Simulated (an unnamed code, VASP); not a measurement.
# Cross-check of AlN between VASP and the unnamed code, part 2 of 2

Aim: how closely do two programs agree when they are given the same cell, functional and k mesh? The structure shown is the end of the unnamed-code relaxation below.

VASP 6.6.1 and the unnamed code.

So far. Step 3 (VASP: single point, PBE, pair 1): The run ends at a pressure of 1.59 GPa.

**6. VASP: single point, PBE, pair 2 (continued)**

Level of this step: PBE; plane waves and PAW (N, Al) (VASP).

Numbers of over 12 decimals in the logs are rounded to 6 here.

From OUTCAR (step 6):

```text
  Total        0.7402284      0.7402284     -0.0432432      0.0000000      0.0000000      0.0000000
  in kB       56.7436382     56.7436382     -3.3148900      0.0000000      0.0000000      0.0000000
  external PRESSURE =      36.7241288 kB  Pullay stress =       0.0000000 kB

 POSITION                                       TOTAL-FORCE (eV/Angst)
 -----------------------------------------------------------------------------------
      1.07862      1.07862      1.12281         0.000000      0.000000      0.000000
      0.00000      0.00000      0.00000        -0.000000     -0.000000      0.000000
 -----------------------------------------------------------------------------------
    total drift:                                0.000002      0.000002     -0.000002

  FREE ENERGIE OF THE ION-ELECTRON SYSTEM (eV)
  ---------------------------------------------------
  free  energy   TOTEN  =       -14.8337159380 eV

  energy  without entropy=      -14.8337159380  energy(sigma->0) =      -14.83371594

[... 1 part as in an earlier step ...]

[... 2 further parts left out ...]
[key lines of the parts left out:]
E-fermi :   7.6125
```

The run ends at a pressure of 3.67 GPa.

**7. Side by side**

Compared:

```csv
quantity,unnamed code,VASP,difference
pressure (GPa),3.99,3.67,+0.31
gap on the k mesh (eV),3.196,3.190,+0.007
```

A gap on the mesh is an upper bound, since the band edges may lie between its points.

**8. The unnamed code: relaxation, PBE**

This run makes the geometry at which the two programs are then compared. The cell compared in this pair holds 20.66 Å³, against 20.90 Å³ for the pair before.

The structure compared here is the end of the unnamed-code relaxation.

input.yaml

```yaml
crystal:
  lattice:
    - [0.0, 2.1352204783, 2.2456136774]
    - [2.1352204783, 0.0, 2.2456136774]
    - [2.1352204783, 2.1352204783, 0.0]
  atoms:
    - { symbol: "N", position: [0.25, 0.25, 0.25] }
    - { symbol: Al, position: [0.0, 0.0, 0.0] }
  conventional_axes: [[-1, 1, 1], [1, -1, 1], [1, 1, -1]]
kpoints:
  mp_grid: { grid: [12, 12, 12] }
hamiltonian:
  xc: pbe
  pseudopotentials: { kind: paw, paw: { folder: soft_1 } }
scf:
  occupations: { method: fixed }
output:
  forces: true
  stress: true
  eigenvalues: true
relax:
  adjacent_minimum: "off"
  f_tol: 0.001
  max_steps: 60
  cell: { stress_tol: 0.01, fix: [a, b, gamma] }
```

On the command line:

```console
dft run input.yaml --threads 4 --pin off --max-ram 10240MiB --backend cpu --events-out ev --progress --plain --runs-dir out
```

Log:

```text
[...]
Crystal: 2 atoms, lattice volume = 20.476 Å³
Basis set: ecut = 420 eV, 403 PW (Γ), exchange–correlation on 48×48×48 points (8 copies of the dense FFT grid, shifted against one another)
Bands: 8, of which v1, the nominal top of the filled ones, is band 4 counted from 1 (3 counted from 0)
Symmetry: 8 space group operations
[...]
k-points: 163 of 1728 (time reversal used)
[...]
P = ⅓ Tr σ = 6.2537 GPa (62.537 kbar)
--- Band table (eV; the first three rows and the last of 163) ---
[...]
--- Relaxed structure (4 steps of the walk, 4 accepted, 2 SCFs on fresh bases) ---
[...]
cell:  # Å, volume = 20.6649 Å³
    - [0, 2.1352204783, 2.266304]
    - [2.1352204783, 0, 2.266304]
    - [2.1352204783, 2.1352204783, 0]
  atoms:
    - { symbol: N, position: [0.25, 0.25, 0.25] }
    - { symbol: Al, position: [0, 0, 0] }
[key lines of the parts left out:]
SCF converged after 5 iterations
Free energy (F): -924.180941 eV
Fermi energy:    7.178419 eV
```

Wall time 4.2 s (4 threads of Arm Neoverse V2, shared host); peak memory 0.34 GiB.

**9. VASP: single point, PBE, pair 3**

The same cell, functional and mesh now go to VASP, with its own data sets.

INCAR

```
SYSTEM = AlN
PREC = Accurate
ENCUT = 600
EDIFF = 1E-06
NELM = 120
ISMEAR = 0
SIGMA = 0.01
LREAL = .FALSE.
ALGO = Normal
GGA = PE
NBANDS = 10
LORBIT = 11
LWAVE = .FALSE.
LCHARG = .FALSE.
ISIF = 2
LASPH = .TRUE.
GGA_COMPAT = .FALSE.
EFERMI = MIDGAP
```

POSCAR

```
AlN
1.0
    0.0000000000      2.1352204783      2.2663038473
    2.1352204783      0.0000000000      2.2663038473
    2.1352204783      2.1352204783      0.0000000000
N Al
1 1
Direct
    0.2500000000      0.2500000000      0.2500000000
    0.0000000000      0.0000000000      0.0000000000
```

KPOINTS

```
Automatic mesh
0
Gamma
12 12 12
0 0 0
```

The projector-augmented-wave data sets are N and Al (PBE family, release 64).

On the command line:

```console
mpirun -np 1 vasp_std
```

Log:

```text
[... set-up lines as in an earlier step ...]
 entering main loop
       N       E                     dE             d eps       ncg     rms          rms(c)
DAV:   1     0.157960070085E+02    0.15796E+02   -0.43311E+03  3284   0.765E+02
DAV:   2    -0.160856109635E+02   -0.31882E+02   -0.30873E+02  3912   0.163E+02
DAV:   3    -0.171999447232E+02   -0.11143E+01   -0.11127E+01  3920   0.310E+01
DAV:   4    -0.172055605715E+02   -0.56158E-02   -0.56155E-02  3710   0.224E+00
[...]
DAV:  10    -0.148134122952E+02   -0.58822E-04   -0.45196E-04  3590   0.148E-01    0.225E-02
DAV:  11    -0.148134158774E+02   -0.35822E-05   -0.21373E-05  3700   0.327E-02    0.129E-02
DAV:  12    -0.148134159954E+02   -0.11806E-06   -0.59239E-07  1950   0.700E-03
   1 F= -.14813416E+02 E0= -.14813416E+02  d E =0.000000E+00
```

Parts of OUTCAR (step 9):

```text
  Total        1.1718963      1.1718963     -0.0437023      0.0000000      0.0000000      0.0000000
  in kB       90.8586315     90.8586315     -3.3882990      0.0000000      0.0000000      0.0000000
  external PRESSURE =      59.4429880 kB  Pullay stress =       0.0000000 kB

 POSITION                                       TOTAL-FORCE (eV/Angst)
 -----------------------------------------------------------------------------------
      1.06761      1.06761      1.13315        -0.000000     -0.000000      0.000000
      0.00000      0.00000      0.00000         0.000000      0.000000      0.000000
 -----------------------------------------------------------------------------------
    total drift:                                0.000002      0.000002     -0.000002

  FREE ENERGIE OF THE ION-ELECTRON SYSTEM (eV)
  ---------------------------------------------------
  free  energy   TOTEN  =       -14.8134159954 eV

  energy  without entropy=      -14.8134159954  energy(sigma->0) =      -14.81341600

[... 1 part as in an earlier step ...]

[... 2 further parts left out ...]
[key lines of the parts left out:]
E-fermi :   7.7404
```

The run ends at a pressure of 5.94 GPa.

**10. Side by side**

Both answers:

```csv
quantity,unnamed code,VASP,difference
pressure (GPa),6.25,5.94,+0.31
gap on the k mesh (eV),3.135,3.128,+0.007
```

A gap on the mesh is an upper bound, since the band edges may lie between its points.

**11. Results**

- difference in gap on the k mesh (single point, PBE, pair 1): 0.0063 eV
- difference in gap on the k mesh (single point, PBE, pair 2): 0.0069 eV
- difference in gap on the k mesh (single point, PBE, pair 3): 0.0071 eV

The difference in gap on the k mesh is 0.0071 eV (single point, PBE, pair 3), within the 0.08 eV picked in this series as the mark of a large difference. 5 further pairs of this series are not shown here. Such differences can come from data sets, numerical settings and the points named under the comparisons, not from the functional's error against experiment.

[Lines on the potential files, build, host, timing and source positions are cut from VASP's logs without a mark.]

[Logs are printed without paths, hosts, clocks, repeated set-up lines and the standing remarks that a program may print on its own settings, such as how far it seeks lower states.]

[Hosts, paths, dates, database ids (printed as entryN), source tags and the programs' standing remarks are cut or masked in the printed files.]

[VASP runs that did not converge can be left out without a line of their own.]
